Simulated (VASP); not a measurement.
# LaPd3: the relaxed cell at several levels

How close do the usual functionals, with and without dispersion, come to the cell of LaPd3? The levels: PBEsol, LDA, PBE, r2SCAN and PBEsol + D3(BJ). The start is a cell from a database of measured crystal structures.

Method: PBEsol; plane waves and PAW (La, Pd), in the first sound run; inputs show where later runs differ, in VASP 6.6.1.

### Step 1. The structure

Before any relaxation, the start is as follows. Symmetry: Pm-3m, No. 221, cubic system. Conventional cell: a = 4.228 Å, b = 4.228 Å, c = 4.228 Å, α = 90.00°, β = 90.00°, γ = 90.00°. Nearest to La lie 12 Pd at 2.99 Å. Nearest to Pd lie 4 La at 2.99 Å and 8 Pd at 2.99 Å. Farther neighbours are not listed.

### Step 2. Relaxation with PBEsol

The start need not lie at this functional's minimum. ISIF = 3 frees volume, shape and positions, and EDIFFG sets the threshold on forces and stress at which the search stops. PBEsol restores the gradient expansion of exchange and is tuned for the cells of solids.

File INCAR:

```
SYSTEM = LaPd3
PREC = Accurate
ENCUT = 520
EDIFF = 1E-06
NELM = 100
ISMEAR = -1
SIGMA = 0.05
LREAL = .FALSE.
ALGO = Normal
GGA = PS
NBANDS = 26
LASPH = .TRUE.
LORBIT = 11
LWAVE = .FALSE.
LCHARG = .FALSE.
KPAR = 2
IBRION = 2
NSW = 60
ISIF = 3
EDIFFG = -0.01
```

File POSCAR:

```
LaPd3
1.0
    4.2280000000      0.0000000000      0.0000000000
    0.0000000000      4.2280000000      0.0000000000
    0.0000000000      0.0000000000      4.2280000000
La Pd
1 3
Direct
    0.0000000000      0.0000000000      0.0000000000
    0.0000000000      0.5000000000      0.5000000000
    0.5000000000      0.0000000000      0.5000000000
    0.5000000000      0.5000000000      0.0000000000
```

File KPOINTS:

```
Automatic mesh
0
Gamma
5 5 5
0 0 0
```

Potentials, in the order of the species: La and Pd (PBE family, release 64).

On the command line:

```console
$ mpirun -np 2 vasp_std
```

What it wrote:

```text
[banner, memory and clock lines left out]
running    2 mpi-ranks, on    1 nodes
 distrk:  each k-point on    1 cores,    2 groups
 distr:  one band on    1 cores,    1 groups

 POSCAR found type information on POSCAR LaPd
 POSCAR found :  2 types and       4 ions
|                                                                             |
|               ----> ADVICE to this user running VASP <----                  |
|                                                                             |
|     You enforced a specific xc type in the INCAR file but a different       |
|     [... a line on the potential file left out ...]
|     I HOPE YOU KNOW WHAT YOU ARE DOING!                                     |
|                                                                             |

 LDA part: xc-table for (Slater+PW92), standard interpolation
 POSCAR, INCAR and KPOINTS ok, starting setup
 FFT: planning ... GRIDC
 FFT: planning ... GRID_SOFT
 FFT: planning ... GRID
 WAVECAR not read
 entering main loop
       N       E                     dE             d eps       ncg     rms          rms(c)
DAV:   1     0.312313999830E+03    0.31231E+03   -0.17403E+04   568   0.227E+03
DAV:   2     0.325299258964E+02   -0.27978E+03   -0.26598E+03   594   0.358E+02
DAV:   3    -0.231482615882E+02   -0.55678E+02   -0.51900E+02   798   0.130E+02
DAV:   4    -0.278078492725E+02   -0.46596E+01   -0.45714E+01   920   0.529E+01
DAV:   5    -0.280496122393E+02   -0.24176E+00   -0.24027E+00   768   0.811E+00    0.122E+01
DAV:   6    -0.272045562155E+02    0.84506E+00   -0.32483E+01   888   0.461E+01    0.675E+00
DAV:   7    -0.263998016361E+02    0.80475E+00   -0.53769E+00   830   0.224E+01    0.272E+00
DAV:   8    -0.263359240630E+02    0.63878E-01   -0.57871E-01   928   0.587E+00    0.151E+00
DAV:   9    -0.263267813357E+02    0.91427E-02   -0.56163E-02   920   0.181E+00    0.278E-01
DAV:  10    -0.263256123833E+02    0.11690E-02   -0.35203E-03   822   0.616E-01    0.124E-01
DAV:  11    -0.263252936194E+02    0.31876E-03   -0.23779E-03   902   0.512E-01    0.232E-02
DAV:  12    -0.263252999442E+02   -0.63248E-05   -0.10925E-04   784   0.914E-02    0.790E-03
DAV:  13    -0.263253002331E+02   -0.28887E-06   -0.67275E-06   782   0.232E-02
   1 F= -.26325300E+02 E0= -.26320566E+02  d E =-.263253E+02
 curvature:   0.00 expect dE= 0.000E+00 dE for cont linesearch  0.000E+00
 trial: gam= 0.00000 g(F)=  0.000E+00 g(S)=  0.336E+00 ort = 0.000E+00 (trialstep = 0.100E+01)
 search vector abs. value=  0.336E+00
 bond charge predicted
       N       E                     dE             d eps       ncg     rms          rms(c)
DAV:   1    -0.328211301161E+02   -0.64958E+01   -0.12249E+02   592   0.888E+01    0.209E+01
DAV:   2    -0.277718363404E+02    0.50493E+01   -0.46891E+01   766   0.554E+01    0.700E+00
DAV:   3    -0.264532366564E+02    0.13186E+01   -0.48747E+00   836   0.201E+01    0.238E+00
DAV:   4    -0.263260005078E+02    0.12724E+00   -0.14968E+00   884   0.111E+01    0.123E+00
DAV:   5    -0.263155040237E+02    0.10496E-01   -0.33406E-01   858   0.627E+00    0.840E-01
DAV:   6    -0.263183539023E+02   -0.28499E-02   -0.52746E-02   972   0.190E+00    0.254E-01
DAV:   7    -0.263192151311E+02   -0.86123E-03   -0.10309E-02   888   0.101E+00    0.152E-01
DAV:   8    -0.263195123136E+02   -0.29718E-03   -0.20321E-03   898   0.330E-01    0.221E-02
DAV:   9    -0.263195479417E+02   -0.35628E-04   -0.37562E-04   908   0.116E-01    0.208E-02
DAV:  10    -0.263195557658E+02   -0.78241E-05   -0.87453E-05   852   0.958E-02    0.134E-02
DAV:  11    -0.263195548577E+02    0.90809E-06   -0.47977E-06   692   0.293E-02
   2 F= -.26319555E+02 E0= -.26314817E+02  d E =0.574538E-02
 trial-energy change:    0.005745  1 .order    0.026904   -0.335698    0.389506
 step:   0.5067(harm=  0.4629)  dis= 0.00000  next Energy=   -26.413094 (dE=-0.878E-01)
 bond charge predicted
       N       E                     dE             d eps       ncg     rms          rms(c)
DAV:   1    -0.278074279910E+02   -0.14879E+01   -0.28697E+01   632   0.448E+01    0.775E+00
DAV:   2    -0.265577959443E+02    0.12496E+01   -0.75484E+00   758   0.221E+01    0.297E+00
DAV:   3    -0.264309262765E+02    0.12687E+00   -0.89031E-01   852   0.119E+01    0.148E+00
DAV:   4    -0.264137030386E+02    0.17223E-01   -0.16769E-01   892   0.385E+00    0.602E-01
DAV:   5    -0.264139820251E+02   -0.27899E-03   -0.15618E-02   830   0.104E+00    0.279E-01
DAV:   6    -0.264144059868E+02   -0.42396E-03   -0.29688E-03   956   0.293E-01    0.774E-02
DAV:   7    -0.264144990521E+02   -0.93065E-04   -0.66605E-04   878   0.203E-01    0.423E-02
DAV:   8    -0.264144723876E+02    0.26665E-04   -0.27386E-04   932   0.146E-01    0.891E-03
DAV:   9    -0.264144745569E+02   -0.21693E-05   -0.12939E-05   684   0.256E-02    0.420E-03
DAV:  10    -0.264144748188E+02   -0.26195E-06   -0.16844E-06   614   0.113E-02
   3 F= -.26414475E+02 E0= -.26409689E+02  d E =-.891746E-01
 curvature:  -0.23 expect dE=-0.601E-05 dE for cont linesearch -0.601E-05
 trial: gam=-0.00875 g(F)=  0.146E-63 g(S)=  0.262E-04 ort = 0.296E-02 (trialstep = 0.901E+00)
 search vector abs. value=  0.214E-08
 reached required accuracy - stopping structural energy minimisation
```

Wall time 21 s (2 MPI ranks of Intel Xeon 6975P-C (Granite Rapids), shared host); peak memory 0.36 GiB; 35 s of CPU time.

The logs omit lines about the potential files and the build; timing stands in the text.

Parts of OUTCAR (step 2):

```text
ion  position               nearest neighbor table
   1  0.000  0.000  0.000-   2 2.99   3 2.99   4 2.99   2 2.99   3 2.99   2 2.99   4 2.99   2 2.99
                             3 2.99   4 2.99   3 2.99   4 2.99
   2  0.000  0.500  0.500-   1 2.99   3 2.99   4 2.99   1 2.99   4 2.99   1 2.99   3 2.99   1 2.99
                             3 2.99   4 2.99   4 2.99   3 2.99
   3  0.500  0.000  0.500-   1 2.99   2 2.99   4 2.99   1 2.99   4 2.99   2 2.99   4 2.99   4 2.99
                             1 2.99   2 2.99   1 2.99   2 2.99
   4  0.500  0.500  0.000-   1 2.99   2 2.99   3 2.99   2 2.99   3 2.99   1 2.99   3 2.99   3 2.99
                             1 2.99   2 2.99   2 2.99   1 2.99

  LATTYP: Found a simple cubic cell.
 ALAT       =     4.2280000000

 Subroutine GETGRP returns: Found 48 space group operations
 (whereof 48 operations were pure point group operations)

The static configuration has the point symmetry O_h .

 Found     10 irreducible k-points:

   k-points           NKPTS =     10   k-points in BZ     NKDIM =     10   number of bands    NBANDS=     26

   dimension x,y,z NGX =    32 NGY =   32 NGZ =   32
   dimension x,y,z NGXF=    64 NGYF=   64 NGZF=   64

   ENCUT  =  520.0 eV  38.22 Ry    6.18 a.u.   7.86  7.86  7.86*2*pi/ulx,y,z

   NELECT =      41.0000    total number of electrons

 k-points in reciprocal lattice and weights: Automatic mesh
   0.00000000  0.00000000  0.00000000       0.008
   0.20000000  0.00000000  0.00000000       0.048
   0.40000000  0.00000000  0.00000000       0.048
   0.20000000  0.20000000  0.00000000       0.096
   0.40000000  0.20000000  0.00000000       0.192
   0.40000000  0.40000000  0.00000000       0.096
   0.20000000  0.20000000  0.20000000       0.064
   0.40000000  0.20000000  0.20000000       0.192
   0.40000000  0.40000000  0.20000000       0.192
   0.40000000  0.40000000  0.40000000       0.064

 average (electrostatic) potential at core
       1 -92.5794       2 -70.0682       3 -70.0682       4 -70.0682

 E-fermi :   9.7832

 k-point     1 :       0.0000    0.0000    0.0000
  band No.  band energies     occupation
    ...
     16       8.7570      2.00000
     17       9.1753      1.99999
     18       9.6612      1.83966
     19       9.6612      1.83966
     20       9.6612      1.83966
     21      12.7738      0.00000
     22      12.7738      0.00000
     23      12.7738      0.00000
     24      13.1811      0.00000
     25      13.1811      0.00000
    ...

 k-point     2 :       0.2000    0.0000    0.0000
  band No.  band energies     occupation
    ...
     16       8.7246      2.00000
     17       8.9455      2.00000
     18       9.0404      2.00000
     19       9.0404      2.00000
     20       9.6619      1.83769
     21      11.3386      0.00000
     22      12.7690      0.00000
     23      12.7690      0.00000
     24      13.0326      0.00000
     25      13.2554      0.00000
    ...

 k-point     3 :       0.4000    0.0000    0.0000
  band No.  band energies     occupation
    ...
     17       8.1777      2.00000
     18       8.3459      2.00000
     19       8.8424      2.00000
     20       9.3391      1.99972
     21       9.6630      1.83435
     22      12.1792      0.00000
     23      12.1792      0.00000
     24      12.7181      0.00000
     25      13.3203      0.00000
     26      13.4467      0.00000

  Total       -0.0268857     -0.0268857     -0.0268857      0.0000000      0.0000000     -0.0000000
  in kB       -0.6029842     -0.6029842     -0.6029842      0.0000000      0.0000000     -0.0000000
  external PRESSURE =      -0.6029842 kB  Pullay stress =       0.0000000 kB

  energy-cutoff  :      520.00
  volume of cell :       71.44
      direct lattice vectors                 reciprocal lattice vectors
     4.149304628  0.000000000  0.000000000     0.241004238 -0.000000000  0.000000000
     0.000000000  4.149304628  0.000000000    -0.000000000  0.241004238 -0.000000000
    -0.000000000  0.000000000  4.149304628    -0.000000000 -0.000000000  0.241004238

 POSITION                                       TOTAL-FORCE (eV/Angst)
 -----------------------------------------------------------------------------------
      0.00000      0.00000      0.00000         0.000000      0.000000      0.000000
      0.00000      2.07465      2.07465        -0.000000      0.000000      0.000000
      2.07465      0.00000      2.07465         0.000000     -0.000000      0.000000
      2.07465      2.07465      0.00000         0.000000      0.000000      0.000000
 -----------------------------------------------------------------------------------
    total drift:                                0.000000     -0.000000     -0.000000

  FREE ENERGIE OF THE ION-ELECTRON SYSTEM (eV)
  ---------------------------------------------------
  free  energy   TOTEN  =       -26.4144748188 eV

  energy  without entropy=      -26.4049038667  energy(sigma->0) =      -26.40968934

 reached required accuracy - stopping structural energy minimisation

 total charge
# of ion       s       p       d       f       tot
--------------------------------------------------
    1        2.101   5.568   0.902   0.250   8.821
    2        0.494   0.358   8.601   0.000   9.453
    3        0.494   0.358   8.601   0.000   9.453
    4        0.494   0.358   8.601   0.000   9.453
--------------------------------------------------
tot          3.582   6.643  26.705   0.250  37.180

[... 3 further parts left out ...]
```

This run has no spin polarisation. Its electron count is odd, so without a moment it is a metal by construction. The k-mesh is coarse for a metal. The PAW data sets were made with PBE, which is usual practice but a small mismatch for other functionals. The run keeps the 48 symmetry operations of its start, so it cannot find a distortion of lower symmetry.

Step by step:

| step | energy less that of the first step (eV) | largest force (eV/Å) | pressure (GPa) | volume (Å³) |
| --- | --- | --- | --- | --- |
| 1 | 0.0000 | 0.0000 | -6.46 | 75.58 |
| 2 | 0.0057 | 0.0000 | 8.38 | 67.55 |
| 3 | -0.0892 | 0.0000 | -0.06 | 71.44 |

| conventional cell, symmetrised | before | after | change |
| --- | --- | --- | --- |
| a (Å) | 4.228 | 4.149 | -1.9 % |
| b (Å) | 4.228 | 4.149 | -1.9 % |
| c (Å) | 4.228 | 4.149 | -1.9 % |
| volume (Å³/atom) | 18.89 | 17.86 | -5.5 % |

The relaxed structure:

```cif
data_structure
_symmetry_space_group_name_H-M 'P 1'
_symmetry_Int_Tables_number 1
_cell_length_a 4.1493
_cell_length_b 4.1493
_cell_length_c 4.1493
_cell_angle_alpha 90.000
_cell_angle_beta 90.000
_cell_angle_gamma 90.000
_cell_volume 71.44
loop_
_atom_site_label
_atom_site_type_symbol
_atom_site_fract_x
_atom_site_fract_y
_atom_site_fract_z
_atom_site_occupancy
La1 La 0.00000 0.00000 0.00000 1
Pd2 Pd 0.00000 0.50000 0.50000 1
Pd3 Pd 0.50000 0.00000 0.50000 1
Pd4 Pd 0.50000 0.50000 0.00000 1
```

This step gave:

```yaml
electrons: 41
bands: 26
irreducible_k_points: 10
symmetry_operations: 48
free_energy_toten: -26.41 eV
energy_at_zero_smearing: -26.41 eV
fermi_energy: 9.783 eV
pressure: -0.06030 GPa
metallic: yes
scf_cycles_over_all_ionic_steps: 34
```

It ends with forces that vanish by symmetry and a pressure of -0.06 GPa. The volume lies -5.5 % from that of the database's start, which holds the thermal and zero-point expansion of its experiment. The conventional cell has a = 4.149 Å.

(Part 1 of 3 ends here.)

[Lines on the potential files, build, host, timing and source positions are cut from VASP's logs without a mark.]

[Logs are printed without paths, hosts, clocks, repeated set-up lines and the standing remarks that a program may print on its own settings, such as how far it seeks lower states.]

[Hosts, paths, dates, database ids (printed as entryN), source tags and the programs' standing remarks are cut or masked in the printed files.]

[A measured line is paired with the nearest computed mode of its activity, which favours agreement.]

[In band tables of VASP the shares of atoms and orbitals are scaled to a sum of 1 inside the atoms' spheres.]
